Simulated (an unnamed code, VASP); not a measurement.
**SeO2 (P4_2/mbc) in two plane-wave programs**

Aim: how closely do two programs agree when they are given the same cell, functional and k mesh? The two relaxations start from unlike cells of this crystal (the structure described is the unnamed code's start), so only their ends are compared.

Calculated with the unnamed code; plane waves, with VASP 6.6.1 beside it; PBE.

## Step 1: Set-up

It takes space group P4_2/mbc (No. 135, tetragonal). Conventional cell: a = 8.372 Å, b = 8.372 Å, c = 5.083 Å, α = 90.00°, β = 90.00°, γ = 90.00°. Nearest to Se lie 3 O at 1.64 to 1.81 Å. Nearest to O lie 1 Se at 1.64 Å. Nearest to O lie 2 Se at 1.81 Å. Farther neighbours and most contacts between anions are not listed.

## Step 2: VASP: relaxation of cell and atoms, PBE

The relaxed volume is the usual yardstick between codes: in a stiff, nearly cubic crystal its relative difference is about their pressure difference at one cell divided by the bulk modulus.

Lines of VASP's logs that name or quote its potential files are left out.

The input, INCAR:

```
SYSTEM = SeO2
PREC = Accurate
ENCUT = 600
EDIFF = 1E-07
NELM = 120
ISMEAR = -1
SIGMA = 0.01
LREAL = .FALSE.
ALGO = Normal
GGA = PE
NBANDS = 96
LORBIT = 11
LWAVE = .FALSE.
LCHARG = .FALSE.
ISIF = 3
IBRION = 2
NSW = 80
EDIFFG = -0.005
LASPH = .TRUE.
GGA_COMPAT = .FALSE.
NELMIN = 4
EFERMI = MIDGAP
KPAR = 4
```

The input, POSCAR:

```
SeO2
1.0
    8.7234729272      0.0000000000      0.0000000000
    0.0000000000      8.7234729272      0.0000000000
    0.0000000000      0.0000000000      5.2026299180
Se O
8 16
Direct
    0.2877292370      0.3667641996      0.5000000000
    0.7122707630      0.6332358004      0.5000000000
    0.3667641996      0.7122707630      0.0000000000
    0.6332358004      0.2877292370      0.0000000000
    0.8667641996      0.7877292370      0.0000000000
    0.2122707630      0.8667641996      0.5000000000
    0.7877292370      0.1332358004      0.5000000000
    0.1332358004      0.2122707630      0.0000000000
    0.3204417622      0.5530007763      0.5000000000
    0.6795582378      0.4469992237      0.5000000000
    0.5530007763      0.6795582378      0.0000000000
    0.4469992237      0.3204417622      0.0000000000
    0.0530007763      0.8204417622      0.0000000000
    0.1795582378      0.0530007763      0.5000000000
    0.8204417622      0.9469992237      0.5000000000
    0.9469992237      0.1795582378      0.0000000000
    0.1388975542      0.3611024458      0.2500000000
    0.6388975542      0.1388975542      0.7500000000
    0.3611024458      0.8611024458      0.7500000000
    0.8611024458      0.6388975542      0.2500000000
    0.8611024458      0.6388975542      0.7500000000
    0.3611024458      0.8611024458      0.2500000000
    0.6388975542      0.1388975542      0.2500000000
    0.1388975542      0.3611024458      0.7500000000
```

The input, KPOINTS:

```
Automatic mesh
0
Gamma
4 4 5
0 0 0
```

PAW data sets: Se and O (PBE family, release 64).

The run is started by

```
$ mpirun -np 4 vasp_std
```

Numbers of over 12 decimals in the logs are rounded to 6 here.

What it wrote:

```text
[banner, memory and clock lines left out]
running    4 mpi-ranks, on    1 nodes
 distrk:  each k-point on    1 cores,    4 groups
 distr:  one band on    1 cores,    1 groups

 POSCAR found type information on POSCAR SeO
 POSCAR found :  2 types and      24 ions
|                                                                             |
|               ----> ADVICE to this user running VASP <----                  |
|                                                                             |
|     You have a (more or less) 'large supercell' and for larger cells it     |
|     might be more efficient to use real-space projection operators.         |
|     Therefore, try LREAL= Auto in the INCAR file.                           |
|     Mind: For very accurate calculation, you might also keep the            |
|     reciprocal projection scheme (i.e. LREAL=.FALSE.).                      |
|                                                                             |

 LDA part: xc-table for (Slater+PW92), standard interpolation
 POSCAR, INCAR and KPOINTS ok, starting setup
 FFT: planning ... GRIDC
 FFT: planning ... GRID_SOFT
 FFT: planning ... GRID
 WAVECAR not read
 entering main loop
       N       E                     dE             d eps       ncg     rms          rms(c)
DAV:   1     0.105521736496E+04    0.10552E+04   -0.77716E+04  3464   0.153E+03
DAV:   2    -0.530779363905E+02   -0.11083E+04   -0.10604E+04  4376   0.316E+02
DAV:   3    -0.149854392126E+03   -0.96776E+02   -0.95193E+02  3952   0.973E+01
DAV:   4    -0.151748385046E+03   -0.18940E+01   -0.18772E+01  4152   0.139E+01
DAV:   5    -0.151782660894E+03   -0.34276E-01   -0.34226E-01  4024   0.182E+00    0.439E+01
DAV:   6    -0.124362498176E+03    0.27420E+02   -0.10430E+02  3672   0.384E+01    0.198E+01
DAV:   7    -0.124145392188E+03    0.21711E+00   -0.12992E+01  3968   0.120E+01    0.120E+01
DAV:   8    -0.124025621406E+03    0.11977E+00   -0.17740E+00  3968   0.495E+00    0.268E+00
DAV:   9    -0.123942739476E+03    0.82882E-01   -0.31114E-01  3992   0.253E+00    0.469E-01
DAV:  10    -0.123945161214E+03   -0.24217E-02   -0.51472E-02  3832   0.820E-01    0.371E-01
DAV:  11    -0.123945772201E+03   -0.61099E-03   -0.57335E-03  4032   0.324E-01    0.143E-01
DAV:  12    -0.123946018212E+03   -0.24601E-03   -0.10164E-03  4104   0.141E-01    0.543E-02
DAV:  13    -0.123946177260E+03   -0.15905E-03   -0.32148E-04  3656   0.645E-02    0.310E-02
DAV:  14    -0.123946188017E+03   -0.10757E-04   -0.25731E-05  4008   0.179E-02    0.792E-03
DAV:  15    -0.123946190830E+03   -0.28126E-05   -0.25932E-06  3832   0.580E-03    0.418E-03
DAV:  16    -0.123946191663E+03   -0.83324E-06   -0.67806E-07  3632   0.328E-03    0.797E-04
DAV:  17    -0.123946191916E+03   -0.25333E-06   -0.65459E-08  2040   0.996E-04    0.587E-04
DAV:  18    -0.123946191925E+03   -0.86566E-08   -0.14937E-08  1968   0.546E-04
   1 F= -.12394619E+03 E0= -.12394619E+03  d E =-.123946E+03
[... from here on, the cycles between the ionic steps are left out ...]
   2 F= -.12394610E+03 E0= -.12394610E+03  d E =0.896457E-04
  10 F= -.12394681E+03 E0= -.12394681E+03  d E =-.517190E-04
  11 F= -.12394690E+03 E0= -.12394690E+03  d E =-.147145E-03
  12 F= -.12394683E+03 E0= -.12394683E+03  d E =-.766499E-04
  13 F= -.12394693E+03 E0= -.12394693E+03  d E =-.168741E-03
  14 F= -.12394694E+03 E0= -.12394694E+03  d E =-.181917E-04
  15 F= -.12394695E+03 E0= -.12394695E+03  d E =-.214561E-04
  16 F= -.12394696E+03 E0= -.12394696E+03  d E =-.101092E-04
  17 F= -.12394696E+03 E0= -.12394696E+03  d E =-.148176E-04
  18 F= -.12394698E+03 E0= -.12394698E+03  d E =-.170564E-04
 ZBRENT: can't locate minimum, use default step
 trial-energy change:   -0.000017  1 .order   -0.000018   -0.000020   -0.000016
 step:   1.1338(harm=  1.3979)  dis= 0.00056  next Energy=  -123.947010 (dE=-0.481E-04)
 bond charge predicted
       N       E                     dE             d eps       ncg     rms          rms(c)
DAV:   1    -0.123947130188E+03   -0.15085E-03   -0.30790E-02  3456   0.652E-01    0.102E-01
DAV:   2    -0.123947031900E+03    0.98288E-04   -0.11099E-03  3760   0.118E-01    0.326E-02
DAV:   3    -0.123947010769E+03    0.21130E-04   -0.45948E-05  4064   0.286E-02    0.178E-02
DAV:   4    -0.123947006000E+03    0.47694E-05   -0.25706E-05  3832   0.167E-02    0.639E-03
DAV:   5    -0.123947006413E+03   -0.41337E-06   -0.25645E-06  3824   0.605E-03    0.402E-03
DAV:   6    -0.123947006516E+03   -0.10232E-06   -0.20703E-07  2016   0.171E-03    0.217E-03
DAV:   7    -0.123947006717E+03   -0.20115E-06   -0.12606E-07  1984   0.136E-03    0.349E-04
DAV:   8    -0.123947006819E+03   -0.10216E-06   -0.42286E-08  1768   0.704E-04    0.373E-04
DAV:   9    -0.123947006860E+03   -0.40720E-07   -0.52494E-09  1776   0.262E-04
  19 F= -.12394701E+03 E0= -.12394701E+03  d E =-.445304E-04
 curvature:  -2.29 expect dE=-0.373E-04 dE for cont linesearch -0.150E-05
 trial: gam= 0.03911 g(F)=  0.126E-04 g(S)=  0.372E-05 ort = 0.125E-04 (trialstep = 0.454E+00)
 search vector abs. value=  0.176E-04
 reached required accuracy - stopping structural energy minimisation
```

Hardware: 4 MPI ranks of Intel Xeon 6975P-C (Granite Rapids), shared host.

Parts of OUTCAR (step 2):

```text
ion  position               nearest neighbor table
   1  0.288  0.367  0.500-   9 1.65  17 1.84  24 1.84
   2  0.712  0.633  0.500-  10 1.65  20 1.84  21 1.84
   3  0.367  0.712  0.000-  11 1.65  19 1.84  22 1.84
   4  0.633  0.288  0.000-  12 1.65  18 1.84  23 1.84
   5  0.867  0.788  0.000-  13 1.65  20 1.84  21 1.84
   6  0.212  0.867  0.500-  14 1.65  19 1.84  22 1.84
   7  0.788  0.133  0.500-  15 1.65  18 1.84  23 1.84
   8  0.133  0.212  0.000-  16 1.65  17 1.84  24 1.84
   9  0.320  0.553  0.500-   1 1.65
  10  0.680  0.447  0.500-   2 1.65
  11  0.553  0.680  0.000-   3 1.65
  12  0.447  0.320  0.000-   4 1.65
  13  0.053  0.820  0.000-   5 1.65
  14  0.180  0.053  0.500-   6 1.65
  15  0.820  0.947  0.500-   7 1.65
  16  0.947  0.180  0.000-   8 1.65
  17  0.139  0.361  0.250-   1 1.84   8 1.84
  18  0.639  0.139  0.750-   4 1.84   7 1.84
  19  0.361  0.861  0.750-   3 1.84   6 1.84
  20  0.861  0.639  0.250-   2 1.84   5 1.84
  21  0.861  0.639  0.750-   2 1.84   5 1.84
  22  0.361  0.861  0.250-   3 1.84   6 1.84
  23  0.639  0.139  0.250-   4 1.84   7 1.84
  24  0.139  0.361  0.750-   1 1.84   8 1.84

  LATTYP: Found a simple tetragonal cell.
 ALAT       =     8.7234729272
 C/A-ratio  =     0.5963943445

 Subroutine GETGRP returns: Found 16 space group operations
 (whereof  4 operations were pure point group operations)

The static configuration has the point symmetry C_2h.
 The point group associated with its full space group is D_4h.

 Found     18 irreducible k-points:

   k-points           NKPTS =     18   k-points in BZ     NKDIM =     18   number of bands    NBANDS=     96

   dimension x,y,z NGX =    70 NGY =   70 NGZ =   42
   dimension x,y,z NGXF=   140 NGYF=  140 NGZF=   84

   ENCUT  =  600.0 eV  44.10 Ry    6.64 a.u.  17.42 17.42 10.39*2*pi/ulx,y,z

   NELECT =     144.0000    total number of electrons

 k-points in reciprocal lattice and weights: Automatic mesh
   0.00000000  0.00000000  0.00000000       0.013
   0.25000000  0.00000000  0.00000000       0.050
   0.50000000  0.00000000  0.00000000       0.025
   0.25000000  0.25000000  0.00000000       0.050
   0.50000000  0.25000000  0.00000000       0.050
   0.50000000  0.50000000  0.00000000       0.013
   0.00000000  0.00000000  0.20000000       0.025
   0.25000000  0.00000000  0.20000000       0.100
   0.50000000  0.00000000  0.20000000       0.050
[...]
0.50000000  0.25000000  0.40000000       0.100
   0.50000000  0.50000000  0.40000000       0.025

 average (electrostatic) potential at core
       1 -59.4888       2 -59.4888       3 -59.4888       4 -59.4888       5 -59.4888
       6 -59.4888       7 -59.4888       8 -59.4888       9 -73.7000      10 -73.7000
      11 -73.7000      12 -73.7000      13 -73.7000      14 -73.7000      15 -73.7000
      16 -73.7000      17 -74.5321      18 -74.5321      19 -74.5321      20 -74.5321
      21 -74.5321      22 -74.5321      23 -74.5321      24 -74.5321

 E-fermi :   1.8726

 k-point     1 :       0.0000    0.0000    0.0000
  band No.  band energies     occupation
    ...
     68      -0.0979      2.00000
     69      -0.0979      2.00000
     70      -0.0784      2.00000
     71       0.0098      2.00000
     72       0.0098      2.00000
     73       3.7005      0.00000
     74       3.7005      0.00000
     75       3.8190      0.00000
     76       4.0403      0.00000
     77       4.1166      0.00000
    ...

 k-point     2 :       0.2500    0.0000    0.0000
  band No.  band energies     occupation
    ...
     68      -0.1241      2.00000
     69      -0.0964      2.00000
     70      -0.0824      2.00000
     71      -0.0711      2.00000
     72      -0.0020      2.00000
     73       3.7238      0.00000
     74       3.7392      0.00000
     75       3.8969      0.00000
     76       3.9619      0.00000
     77       4.0306      0.00000
    ...

 k-point     3 :       0.5000    0.0000    0.0000
  band No.  band energies     occupation
    ...
     68      -0.1875      2.00000
     69      -0.0907      2.00000
     70      -0.0907      2.00000
     71      -0.0582      2.00000
     72      -0.0582      2.00000
     73       3.7996      0.00000
     74       3.7996      0.00000
     75       3.8776      0.00000
     76       3.8776      0.00000
     77       4.1052      0.00000
    ...

  Total        0.0173121      0.0173121      0.0353551      0.0000000      0.0000000      0.0000000
  in kB        0.0705286      0.0705286      0.1440348      0.0000000      0.0000000      0.0000000
  external PRESSURE =       0.0950307 kB  Pullay stress =       0.0000000 kB

  energy-cutoff  :      600.00
  volume of cell :      393.27
      direct lattice vectors                 reciprocal lattice vectors
     8.696460773  0.000000000 -0.000000000     0.114989307  0.000000000  0.000000000
    -0.000000000  8.696460773 -0.000000000    -0.000000000  0.114989307  0.000000000
    -0.000000000 -0.000000000  5.200081797     0.000000000  0.000000000  0.192304667

 POSITION                                       TOTAL-FORCE (eV/Angst)
 -----------------------------------------------------------------------------------
      2.50376      3.19037      2.60004        -0.002959     -0.001961      0.000000
      6.19270      5.50609      2.60004         0.002959      0.001961     -0.000000
      3.19037      6.19270     -0.00000        -0.001961      0.002959     -0.000000
      5.50609      2.50376     -0.00000         0.001961     -0.002959      0.000000
      7.53860      6.85199     -0.00000        -0.001961     -0.002959      0.000000
      1.84447      7.53860      2.60004         0.002959     -0.001961      0.000000
      6.85199      1.15786      2.60004        -0.002959      0.001961     -0.000000
      1.15786      1.84447     -0.00000         0.001961      0.002959     -0.000000
      2.78893      4.81526      2.60004         0.000069      0.002147     -0.000000
      5.90754      3.88120      2.60004        -0.000069     -0.002147      0.000000
      4.81526      5.90754     -0.00000         0.002147     -0.000069      0.000000
      3.88120      2.78893     -0.00000        -0.002147      0.000069      0.000000
      0.46703      7.13716     -0.00000         0.002147      0.000069     -0.000000
      1.55931      0.46703      2.60004        -0.000069      0.002147     -0.000000
      7.13716      8.22943      2.60004         0.000069     -0.002147      0.000000
      8.22943      1.55931     -0.00000        -0.002147     -0.000069      0.000000
      1.20550      3.14273      1.30002        -0.002768      0.002768     -0.000000
      5.55373      1.20550      3.90006        -0.002768     -0.002768      0.000000
      3.14273      7.49096      3.90006         0.002768      0.002768     -0.000000
      7.49096      5.55373      1.30002         0.002768     -0.002768      0.000000
      7.49096      5.55373      3.90006         0.002768     -0.002768      0.000000
      3.14273      7.49096      1.30002         0.002768      0.002768     -0.000000
      5.55373      1.20550      1.30002        -0.002768     -0.002768      0.000000
      1.20550      3.14273      3.90006        -0.002768      0.002768     -0.000000
 -----------------------------------------------------------------------------------
    total drift:                               -0.000000      0.000000      0.000000

  FREE ENERGIE OF THE ION-ELECTRON SYSTEM (eV)
  ---------------------------------------------------
  free  energy   TOTEN  =      -123.9470068596 eV

  energy  without entropy=     -123.9470068596  energy(sigma->0) =     -123.94700686

 reached required accuracy - stopping structural energy minimisation

 total charge
# of ion       s       p       d       tot
------------------------------------------
    1        1.517   1.935   0.304   3.756
    2        1.517   1.935   0.304   3.756
    3        1.517   1.935   0.304   3.756
    4        1.517   1.935   0.304   3.756
    5        1.517   1.935   0.304   3.756
    6        1.517   1.935   0.304   3.756
    7        1.517   1.935   0.304   3.756
    8        1.517   1.935   0.304   3.756
    9        1.590   3.407   0.000   4.997
   10        1.590   3.407   0.000   4.997
   11        1.590   3.407   0.000   4.997
   12        1.590   3.407   0.000   4.997
   13        1.590   3.407   0.000   4.997
   14        1.590   3.407   0.000   4.997
   15        1.590   3.407   0.000   4.997
   16        1.590   3.407   0.000   4.997
   17        1.595   3.396   0.000   4.991
   18        1.595   3.396   0.000   4.991
   19        1.595   3.396   0.000   4.991
   20        1.595   3.396   0.000   4.991
   21        1.595   3.396   0.000   4.991
   22        1.595   3.396   0.000   4.991
   23        1.595   3.396   0.000   4.991
   24        1.595   3.396   0.000   4.991
--------------------------------------------------
tot         37.613  69.908   2.434 109.955

[... 3 further parts left out ...]
```

The run keeps the 16 symmetry operations of its start, so it cannot find a distortion of lower symmetry.

(Part 1 of 2 ends here.)

[Lines on the potential files, build, host, timing and source positions are cut from VASP's logs without a mark.]

[Logs are printed without paths, hosts, clocks, repeated set-up lines and the standing remarks that a program may print on its own settings, such as how far it seeks lower states.]

[Hosts, paths, dates, database ids (printed as entryN), source tags and the programs' standing remarks are cut or masked in the printed files.]

[VASP runs that did not converge can be left out without a line of their own.]
